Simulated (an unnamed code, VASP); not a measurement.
# TiO2 (Anatase): VASP beside the unnamed code

Wanted: the spread between two codes on one cell, functional and k mesh.

Calculated with the unnamed code; plane waves, with VASP 6.6.1 beside it; band structure at LDA, band structure at PBEsol and band structure at PBE.

## (1) The starting structure

Symmetry: I4_1/amd, No. 141, tetragonal system. The conventional cell has a = 3.784 Å, b = 3.784 Å, c = 9.515 Å, α = 90.00°, β = 90.00°, γ = 90.00°. Nearest to Ti lie 6 O at 1.93 to 1.98 Å. Nearest to O lie 3 Ti at 1.93 to 1.98 Å. Farther neighbours and most contacts between anions are not listed.

Structure file:

```cif
data_structure
_symmetry_space_group_name_H-M 'P 1'
_symmetry_Int_Tables_number 1
_cell_length_a 5.4582
_cell_length_b 5.4582
_cell_length_c 5.4582
_cell_angle_alpha 139.435
_cell_angle_beta 139.435
_cell_angle_gamma 58.713
_cell_volume 68.13
loop_
_atom_site_label
_atom_site_type_symbol
_atom_site_fract_x
_atom_site_fract_y
_atom_site_fract_z
_atom_site_occupancy
Ti1 Ti 0.00000 0.00000 0.00000 1
Ti2 Ti 0.75000 0.25000 0.50000 1
O3 O 0.20810 0.20810 0.00000 1
O4 O 0.95810 0.45810 0.50000 1
O5 O 0.54190 0.04190 0.50000 1
O6 O 0.79190 0.79190 0.00000 1
```

## (2) VASP: band structure, LDA

The same path points are solved in both programs, so levels can be compared one by one.

Lines of VASP's logs that name or quote its potential files are left out.

INCAR reads:

```
SYSTEM = TiO2
PREC = Accurate
ENCUT = 520
EDIFF = 1E-06
NELM = 100
ISMEAR = 0
SIGMA = 0.02
LREAL = .FALSE.
ALGO = Normal
GGA = CA
NBANDS = 40
LASPH = .TRUE.
LORBIT = 11
LWAVE = .FALSE.
LCHARG = .FALSE.
KPAR = 8
```

POSCAR reads:

```
TiO2
1.0
   -1.8921000000      1.8921000000      4.7573000000
    1.8921000000     -1.8921000000      4.7573000000
    1.8921000000      1.8921000000     -4.7573000000
Ti O
2 4
Direct
    0.0000000000      0.0000000000      0.0000000000
    0.7500000000      0.2500000000      0.5000000000
    0.2081000000      0.2081000000      0.0000000000
    0.9581000000      0.4581000000      0.5000000000
    0.5419000000      0.0419000000      0.5000000000
    0.7919000000      0.7919000000      0.0000000000
```

KPOINTS reads:

```
Automatic mesh
0
Gamma
5 5 5
0 0 0
```

KPOINTS_OPT reads:

```
Line mode
16
Line-mode
Reciprocal
  0.00000000   0.00000000   0.00000000 GAMMA
  0.00000000   0.00000000   0.50000000 X

  0.00000000   0.00000000   0.50000000 X
 -0.07909283   0.07909283   0.50000000 Y

 -0.07909283   0.07909283   0.50000000 Y
 -0.28954641   0.28954641   0.28954641 S

 -0.28954641   0.28954641   0.28954641 S
  0.00000000   0.00000000   0.00000000 GAMMA

  0.00000000   0.00000000   0.00000000 GAMMA
  0.50000000   0.50000000  -0.50000000 Z

  0.50000000   0.50000000  -0.50000000 Z
  0.28954641   0.71045359  -0.28954641 S1

  0.28954641   0.71045359  -0.28954641 S1
  0.00000000   0.50000000   0.00000000 N

  0.00000000   0.50000000   0.00000000 N
  0.25000000   0.25000000   0.25000000 P

  0.25000000   0.25000000   0.25000000 P
  0.50000000   0.50000000  -0.07909283 Y1

  0.50000000   0.50000000  -0.07909283 Y1
  0.50000000   0.50000000  -0.50000000 Z

  0.00000000   0.00000000   0.50000000 X
  0.25000000   0.25000000   0.25000000 P
```

Potentials, in the order of the species: Ti_sv and O (PBE family, release 64).

On the command line:

```
> mpirun -np 8 vasp_std
```

Numbers of over 12 decimals in the logs are rounded to 6 here.

The log of the run:

```text
[banner, memory and clock lines left out]
running    8 mpi-ranks, on    1 nodes
 distrk:  each k-point on    1 cores,    8 groups
 distr:  one band on    1 cores,    1 groups

 POSCAR found type information on POSCAR TiO
 POSCAR found :  2 types and       6 ions
|                                                                             |
|           W    W    AA    RRRRR   N    N  II  N    N   GGGG   !!!           |
|           W    W   A  A   R    R  NN   N  II  NN   N  G    G  !!!           |
|           W    W  A    A  R    R  N N  N  II  N N  N  G       !!!           |
|           W WW W  AAAAAA  RRRRR   N  N N  II  N  N N  G  GGG   !            |
|           WW  WW  A    A  R   R   N   NN  II  N   NN  G    G                |
|           W    W  A    A  R    R  N    N  II  N    N   GGGG   !!!           |
|                                                                             |
|     For optimal performance we recommend to set                             |
|       NCORE = 2 up to number-of-cores-per-socket                            |
|     NCORE specifies how many cores store one orbital (NPAR=cpu/NCORE).      |
|     This setting can greatly improve the performance of VASP for DFT.       |
|     The default, NCORE=1 might be grossly inefficient on modern             |
|     multi-core architectures or massively parallel machines. Do your        |
|     Unfortunately you need to use the default for GW and RPA                |
|     calculations (for HF NCORE is supported but not extensively tested      |
|     yet).                                                                   |
|                                                                             |

|                                                                             |
|               ----> ADVICE to this user running VASP <----                  |
|                                                                             |
|     You enforced a specific xc type in the INCAR file but a different       |
|     [... a line on the potential file left out ...]
|     I HOPE YOU KNOW WHAT YOU ARE DOING!                                     |
|                                                                             |

 LDA part: xc-table for (Slater(with rela. corr.)+CA(PZ))
 , standard interpolation
 POSCAR, INCAR and KPOINTS ok, starting setup
 FFT: planning ... GRIDC
 FFT: planning ... GRID_SOFT
 FFT: planning ... GRID
 WAVECAR not read
 entering main loop
       N       E                     dE             d eps       ncg     rms          rms(c)
DAV:   1     0.624572236882E+03    0.62457E+03   -0.22824E+04  1448   0.139E+03
DAV:   2     0.111217829192E+02   -0.61345E+03   -0.55459E+03  1504   0.434E+02
DAV:   3    -0.705538905353E+02   -0.81676E+02   -0.79897E+02  1864   0.158E+02
DAV:   4    -0.752221719493E+02   -0.46683E+01   -0.46464E+01  2144   0.334E+01
DAV:   5    -0.753685553409E+02   -0.14638E+00   -0.14638E+00  1808   0.469E+00    0.323E+01
DAV:   6    -0.599389671799E+02    0.15430E+02   -0.38413E+01  1864   0.726E+01    0.118E+01
DAV:   7    -0.592918010778E+02    0.64717E+00   -0.74968E+00  1720   0.267E+01    0.103E+01
DAV:   8    -0.590955488482E+02    0.19625E+00   -0.47270E-01  1736   0.541E+00    0.685E+00
DAV:   9    -0.590984337544E+02   -0.28849E-02   -0.47540E-01  2184   0.944E+00    0.333E+00
DAV:  10    -0.589987103464E+02    0.99723E-01   -0.17027E-01  1840   0.417E+00    0.189E+00
DAV:  11    -0.589697568194E+02    0.28954E-01   -0.44854E-02  1984   0.284E+00    0.447E-01
DAV:  12    -0.589690696816E+02    0.68714E-03   -0.62187E-03  1592   0.643E-01    0.313E-01
DAV:  13    -0.589687800714E+02    0.28961E-03   -0.61257E-04  1896   0.145E-01    0.110E-01
DAV:  14    -0.589686444142E+02    0.13566E-03   -0.46999E-04  1832   0.102E-01    0.440E-02
DAV:  15    -0.589686408868E+02    0.35274E-05   -0.28630E-05  1824   0.289E-02    0.318E-02
DAV:  16    -0.589686311691E+02    0.97177E-05   -0.10573E-05  1928   0.468E-02    0.807E-03
DAV:  17    -0.589686311452E+02    0.23892E-07   -0.24092E-06  1648   0.806E-03
   1 F= -.58968631E+02 E0= -.58968631E+02  d E =-.171767E-32
 Start KPOINTS_OPT (optional k-point list driver)
k-point batch [1-18\176]
       N       E                     dE             ncg
DAV:   1    -0.620730217615E+02   -0.19495E+05     1440
DAV:   2    -0.103801650580E+05   -0.10318E+05     1520
DAV:   3    -0.116804511320E+05   -0.13003E+04     1864
DAV:   4    -0.117735899630E+05   -0.93139E+02     2168
DAV:   5    -0.117768061270E+05   -0.32162E+01     1704
DAV:   6    -0.117769038989E+05   -0.97772E-01     1960
DAV:   7    -0.117769050386E+05   -0.11396E-02     1704
DAV:   8    -0.117769050763E+05   -0.37695E-04     1784
DAV:   9    -0.117769050765E+05   -0.20930E-06     1064
[...]
k-point batch [163-176\176]
       N       E                     dE             ncg
DAV:   1     0.514122455676E+04   -0.26142E+05     1120
DAV:   2    -0.288561230953E+04   -0.80268E+04     1152
DAV:   3    -0.392278839234E+04   -0.10372E+04     1520
DAV:   4    -0.399288701081E+04   -0.70099E+02     1608
DAV:   5    -0.399496019836E+04   -0.20732E+01     1368
DAV:   6    -0.399498696418E+04   -0.26766E-01     1592
DAV:   7    -0.399498728863E+04   -0.32444E-03     1392
DAV:   8    -0.399498729274E+04   -0.41154E-05     1120
DAV:   9    -0.399498729285E+04   -0.10751E-06      824
```

Hardware: 8 MPI ranks of Intel Xeon Platinum 8559C (Emerald Rapids), shared host.

From OUTCAR (step 2):

```text
ion  position               nearest neighbor table
   1  0.000  0.000  0.000-   5 1.93   4 1.93   5 1.93   4 1.93   3 1.98   6 1.98
   2  0.750  0.250  0.500-   6 1.93   3 1.93   6 1.93   3 1.93   4 1.98   5 1.98
   3  0.208  0.208  0.000-   2 1.93   2 1.93   1 1.98
   4  0.958  0.458  0.500-   1 1.93   1 1.93   2 1.98
   5  0.542  0.042  0.500-   1 1.93   1 1.93   2 1.98
   6  0.792  0.792  0.000-   2 1.93   2 1.93   1 1.98

  LATTYP: Found a body centered tetragonal cell.
 ALAT       =     3.7842000000
 C/A-ratio  =     2.5142962846

 Subroutine GETGRP returns: Found 16 space group operations
 (whereof  8 operations were pure point group operations)

The static configuration has the point symmetry D_2d.
 The point group associated with its full space group is D_4h.

 Found     18 irreducible k-points:

   k-points           NKPTS =     18   k-points in BZ     NKDIM =     18   number of bands    NBANDS=     40

   dimension x,y,z NGX =    42 NGY =   42 NGZ =   42
   dimension x,y,z NGXF=    84 NGYF=   84 NGZF=   84

   ENCUT  =  520.0 eV  38.22 Ry    6.18 a.u.  10.15 10.15 10.15*2*pi/ulx,y,z

   NELECT =      48.0000    total number of electrons

 k-points in reciprocal lattice and weights: Automatic mesh
   0.00000000  0.00000000  0.00000000       0.008
   0.20000000 -0.00000000  0.00000000       0.064
   0.40000000  0.00000000  0.00000000       0.064
   0.20000000  0.20000000  0.00000000       0.064
   0.40000000  0.20000000  0.00000000       0.128
  -0.40000000  0.20000000 -0.00000000       0.128
  -0.20000000  0.20000000  0.00000000       0.032
   0.40000000  0.40000000  0.00000000       0.064
  -0.40000000  0.40000000  0.00000000       0.032
[...]
-0.40000000  0.40000000  0.40000000       0.032
  -0.40000000 -0.40000000  0.40000000       0.016

 average (electrostatic) potential at core
       1 -76.7962       2 -76.7962       3 -70.2577       4 -70.2577       5 -70.2577
       6 -70.2577

 E-fermi :   3.1859

 k-point     1 :       0.0000    0.0000    0.0000
  band No.  band energies     occupation
    ...
     20       2.2559      2.00000
     21       2.2559      2.00000
     22       2.2579      2.00000
     23       2.5496      2.00000
     24       2.5496      2.00000
     25       5.0192      0.00000
     26       5.7872      0.00000
     27       6.9356      0.00000
     28       6.9356      0.00000
     29       6.9751      0.00000
    ...

 k-point     2 :       0.2000   -0.0000    0.0000
  band No.  band energies     occupation
    ...
     20       1.5312      2.00000
     21       1.8535      2.00000
     22       2.2415      2.00000
     23       2.2645      2.00000
     24       2.5438      2.00000
     25       5.7615      0.00000
     26       5.9751      0.00000
     27       6.3330      0.00000
     28       6.5976      0.00000
     29       6.8501      0.00000
    ...

 k-point     3 :       0.4000    0.0000    0.0000
  band No.  band energies     occupation
    ...
     20       1.0792      2.00000
     21       1.1347      2.00000
     22       2.0842      2.00000
     23       2.1908      2.00000
     24       2.4065      2.00000
     25       6.1064      0.00000
     26       6.4475      0.00000
     27       6.5274      0.00000
     28       6.5960      0.00000
     29       7.0736      0.00000
    ...

  Total       -2.4786538     -2.4786538     -2.0887064      0.0000000      0.0000000      0.0000000
  in kB      -58.2931802    -58.2931802    -49.1223651      0.0000000      0.0000000      0.0000000
  external PRESSURE =     -55.2362418 kB  Pullay stress =       0.0000000 kB

  energy-cutoff  :      520.00
  volume of cell :       68.13
      direct lattice vectors                 reciprocal lattice vectors
    -1.892100000  1.892100000  4.757300000     0.000000000  0.264256646  0.105101633
     1.892100000 -1.892100000  4.757300000     0.264256646  0.000000000  0.105101633
     1.892100000  1.892100000 -4.757300000     0.264256646  0.264256646  0.000000000

 POSITION                                       TOTAL-FORCE (eV/Angst)
 -----------------------------------------------------------------------------------
      0.00000      0.00000      0.00000        -0.000000     -0.000000      0.000000
      0.00000      1.89210      2.37865        -0.000000     -0.000000     -0.000000
      0.00000      0.00000      1.97999         0.000000     -0.000000     -0.091513
      0.00000      1.89210      4.35864        -0.000000      0.000000     -0.091513
      0.00000      1.89210      0.39866        -0.000000      0.000000      0.091513
      0.00000      0.00000      7.53461         0.000000     -0.000000      0.091513
 -----------------------------------------------------------------------------------
    total drift:                                0.000000      0.000000      0.000000

  FREE ENERGIE OF THE ION-ELECTRON SYSTEM (eV)
  ---------------------------------------------------
  free  energy   TOTEN  =       -58.9686311452 eV

  energy  without entropy=      -58.9686311452  energy(sigma->0) =      -58.96863115

 total charge
# of ion       s       p       d       tot
------------------------------------------
    1        2.229   6.309   1.783  10.321
    2        2.229   6.309   1.783  10.321
    3        1.559   3.478   0.000   5.037
    4        1.559   3.478   0.000   5.037
    5        1.559   3.478   0.000   5.037
    6        1.559   3.478   0.000   5.037
--------------------------------------------------
tot         10.694  26.528   3.566  40.788

[... 3 further parts left out ...]
```

This run has no spin polarisation, although Ti can carry a moment. At this level the cell is under a tension of 5.5 GPa, so at these settings it is away from equilibrium.

## (3) the unnamed code: band structure, LDA

The unnamed code runs on its default PAW (the set named soft_2) files.

The same cell, functional (in two slightly different forms), mesh and smearing now go to the unnamed code, which takes its cutoff from its data sets.

input.yaml reads:

```yaml
crystal:
  lattice:
    - [-1.8921, 1.8921, 4.7573]
    - [1.8921, -1.8921, 4.7573]
    - [1.8921, 1.8921, -4.7573]
  atoms:
    - { symbol: Ti, position: [0.0, 0.0, 0.0] }
    - { symbol: Ti, position: [0.75, 0.25, 0.5] }
    - { symbol: O, position: [0.2081, 0.2081, 0.0] }
    - { symbol: O, position: [0.9581, 0.4581, 0.5] }
    - { symbol: O, position: [0.5419, 0.0419, 0.5] }
    - { symbol: O, position: [0.7919, 0.7919, 0.0] }
hamiltonian:
  xc: lda
  pseudopotentials: { kind: paw }
kpoints:
  mp_grid: { grid: [5, 5, 5] }
  band_path:
    path:
      - [0.0, 0.0, 0.0]
      - [0.0, 0.0, 0.2]
      - [0.0, 0.0, 0.4]
      - [0.0, 0.0, 0.43333]
      - [-0.01055, 0.01055, 0.5]
      - [-0.04218, 0.04218, 0.5]
      - [-0.07382, 0.07382, 0.5]
      - [-0.13521, 0.13521, 0.44388]
      - [-0.2194, 0.2194, 0.3597]
      - [-0.28955, 0.28955, 0.28955]
      - [-0.17373, 0.17373, 0.17373]
      - [-0.05791, 0.05791, 0.05791]
      - [0.06667, 0.06667, -0.06667]
      - [0.26667, 0.26667, -0.26667]
      - [0.46667, 0.46667, -0.46667]
      - [0.44388, 0.55612, -0.44388]
      - [0.3597, 0.6403, -0.3597]
      - [0.28955, 0.71045, -0.28955]
      - [0.17373, 0.62627, -0.17373]
      - [0.05791, 0.54209, -0.05791]
      - [0.03333, 0.46667, 0.03333]
      - [0.13333, 0.36667, 0.13333]
      - [0.23333, 0.26667, 0.23333]
      - [0.31667, 0.31667, 0.16224]
      - [0.41667, 0.41667, 0.0306]
      - [0.5, 0.5, -0.07909]
      - [0.5, 0.5, -0.24746]
      - [0.5, 0.5, -0.41582]
      - [0.03333, 0.03333, 0.46667]
      - [0.13333, 0.13333, 0.36667]
      - [0.25, 0.25, 0.25]
    npoints: 1
scf:
  occupations: { method: gaussian, width: 0.02 }
  n_extra_bands: 9
output:
  forces: true
  stress: true
  eigenvalues: true
  write_density: true
  write_potential: true
  elf: true
  volumetric_format: npy
```

On the command line:

```
> dft run input.yaml --threads 4 --pin off --max-ram 9216MiB --backend cpu --events-out ev --progress --plain --runs-dir out
```

The log of the run:

```text
scf.n_extra_bands = 9 over 24 filled bands (N_el = 48.0): the run solves 33 bands
Engine: dft, aarch64-unknown-linux-gnu
Pseudopotentials: kind: paw
Pseudopotential: Ti, paw, valence charge 12, recommended cutoff 420 eV (normal), Ti.paw
Pseudopotential: O, paw, valence charge 6, recommended cutoff 420 eV (normal), O.paw
Functional definition: SPW92
  exchange = slater_x
  correlation = pw_c
Crystal: 6 atoms, lattice volume = 68.125 Å³
Basis set: ecut = 420 eV, 1315 PW (Γ)
Bands: 33, of which v1, the nominal top of the filled ones, is band 24 counted from 1 (23 counted from 0)
Symmetry: 16 space group operations
Space group: I41/amd (ITA 141), of the structure as read, at distance tolerance 4.1e-5 Å
k-points: 18 of 125
Non-local potential: Ti, projectors of the file, l = 0: 3, l = 1: 2, l = 2: 3, l = 3: 1
Non-local potential: O, projectors of the file, l = 0: 2, l = 1: 2, l = 2: 1
PAW form: soft (Blöchl's): semilocal exchange-correlation on the pseudo side does not see the compensation charge
PAW frozen core: Ti, regenerated for the run's functional, and the local potential with it (the file was generated under x = pbe(κ = 0.804, μ = 0.219515), c = pbe(β = 0.066725))
PAW frozen core: O, regenerated for the run's functional, and the local potential with it (the file was generated under x = pbe(κ = 0.804, μ = 0.219515), c = pbe(β = 0.066725))
PAW one-centre angular grid: Ti, 590 points (default); XC on 64 Gauss nodes
PAW one-centre angular grid: O, 110 points (default); XC on 64 Gauss nodes
Initial density: superposition of atomic densities (neutral atoms: chi_scale 0, normalization atom), corrected by the library's trained network
Initial wavefunctions: pseudopotential atomic-orbital guess
Functional: x = slater, c = lda
SCF iter   1: F=—  HF=-7130.472050 eV  |F-HF|=—  |Δ(HF+E_count)|=         —  Δρ=1.96e-2  dr2=2.34e-1  ethr=1.77e-3  ⟨swp⟩=6.2  Hψ=2433  notcnv=0  defer=2
preconditioner: auto → none  [insulator: Δε(μ)=1.812 eV  Ē_g=10.291 eV  σ=0.020 eV  W_gap=1.00  n_scr=14 (ndim 8)  ℏωp=25.4 eV  f_vac=0.102  D(μ)=0.00/eV (n_scr^D=0)  ε∞_Penn≈7.1]
SCF iter   2: F=—  HF=-7130.492487 eV  |F-HF|=—  |Δ(HF+E_count)|=   2.04e-2  Δρ=2.39e-2  dr2=3.64e-1  ethr=4.87e-4  ⟨swp⟩=2.1  Hψ=1119  notcnv=0  defer=54
SCF iter   3: F=—  HF=-7130.421315 eV  |F-HF|=—  |Δ(HF+E_count)|=   7.12e-2  Δρ=3.94e-3  dr2=5.85e-3  ethr=4.87e-4  ⟨swp⟩=2.0  Hψ=862  notcnv=0  defer=54
SCF iter   4: F=—  HF=-7130.420417 eV  |F-HF|=—  |Δ(HF+E_count)|=   8.98e-4  Δρ=9.17e-4  dr2=3.58e-4  ethr=1.22e-5  ⟨swp⟩=2.1  Hψ=1066  notcnv=0  defer=54
SCF iter   5: F=—  HF=-7130.420379 eV  |F-HF|=—  |Δ(HF+E_count)|=   3.78e-5  Δρ=5.09e-4  dr2=1.68e-4  ethr=7.47e-7  ⟨swp⟩=2.1  Hψ=1009  notcnv=0  defer=54
SCF iter   6: F=—  HF=-7130.420348 eV  |F-HF|=—  |Δ(HF+E_count)|=   3.11e-5  Δρ=1.57e-4  dr2=1.51e-5  ethr=3.50e-7  ⟨swp⟩=2.0  Hψ=651  notcnv=0  defer=54
SCF iter   7: F=—  HF=-7130.420344 eV  |F-HF|=—  |Δ(HF+E_count)|=   4.31e-6  Δρ=2.99e-5  dr2=5.35e-7  ethr=3.14e-8  ⟨swp⟩=2.3  Hψ=764  notcnv=0  defer=54
SCF iter   8: F=-7130.420344 eV  HF=-7130.420344 eV  |F-HF|=9.14e-9  |Δ(HF+E_count)|=   7.97e-8  Δρ=3.88e-6  dr2=9.63e-9  ethr=2.08e-10  ⟨swp⟩=12.4  Hψ=3779  notcnv=0
SCF 1 converged in 8 iterations: F = -7130.420344 eV  dr2 = 9.63e-9
  greatest PAW one-centre occupation: 0.999 electrons in one spin orbital (limit 2), on the Ti atom at site 1 (counted from 0), in its partial waves of l = 0
NSCF: frozen V_eff on 31 k-points
SCF converged after 8 iterations
Free energy (F): -7130.420344 eV
Harris-Foulkes:  -7130.420344 eV  (|F-HF|=9.14e-9)
Internal energy: -7130.420344 eV  (E = F + TS)
E sigma→0 (E₀):  -7130.420344 eV
Fermi energy:    7.956685 eV
--- Per-component energies (eV) ---
  E_band       = -465.891739
  E_kinetic    = 1241.101315
  E_local      = -3573.954724  (includes V_loc(G=0)·N_el)
  E_nonlocal   = 211.801374
  E_hartree    = 1377.445237
  E_xc         = -484.835320
  E_vxc        = -618.185413  (∫ρ·V_xc dr)
  E_paw        = -2580.832432  (= ΣΔE_a)
  E_vpaw       = -481.557628  (= ΣTr[D̂ρ^β])
  E_aug_tail   = 0.010172  (compensation charges beyond the density's cutoff)
  E_ewald      = -3322.195552
  E_core_change = 1.039587  (= ΣΔE_core)
  E_smearing   = -0.000000  (= −TS)
  E_closure    = 0.000000  (closes the sum)
  Σ components = -7130.420344   (vs F -7130.420344, Δ=0.00e0)
--- Forces (eV/Å), atoms counted from 1 ---
  atom   1  Ti    -0.00000000     0.00000000     0.00000000
  atom   2  Ti     0.00000000    -0.00000000    -0.00000000
  atom   3  O      0.00000000    -0.00000000    -0.12658094
  atom   4  O     -0.00000000    -0.00000000    -0.12658094
  atom   5  O     -0.00000000     0.00000000     0.12658094
  atom   6  O      0.00000000     0.00000000     0.12658094
  max |Σ_I F_I| component: 8.33e-17 eV/Å
--- Stress (GPa, compression-positive) ---
       -7.015916      -0.000000       0.000000
       -0.000000      -7.015916      -0.000000
        0.000000       0.000000      -6.138488
  P = ⅓ Tr σ = -6.7234 GPa (-67.234 kbar)
--- Band table (eV; the first three rows and the last of 18) ---
  k-point 0: bands = [... 20 lower, 6.1831, 6.1860, 6.4734, 6.4734, 8.9707, 9.7397, 10.8873, 10.8873, ... 5 higher]
  k-point 1: bands = [... 20 lower, 5.3614, 5.8065, 6.3455, 6.6940, 9.8454, 10.0647, 10.2136, 10.5322, ... 5 higher]
  k-point 2: bands = [... 20 lower, 4.6249, 5.5359, 6.6358, 6.9424, 10.0677, 10.3549, 10.4775, 10.7884, ... 5 higher]
  k-point 17: bands = [... 20 lower, 5.6228, 6.2095, 6.3607, 6.4100, 9.5827, 10.0477, 10.3466, 10.4487, ... 5 higher]
```

It took 1.6 s on 4 threads of Arm Neoverse V1, shared host; peak memory 0.38 GiB; 5.5 s of CPU time.

(Part 1 of 3 ends here.)

[Lines on the potential files, build, host, timing and source positions are cut from VASP's logs without a mark.]

[Logs are printed without paths, hosts, clocks, repeated set-up lines and the standing remarks that a program may print on its own settings, such as how far it seeks lower states.]

[Hosts, paths, dates, database ids (printed as entryN), source tags and the programs' standing remarks are cut or masked in the printed files.]
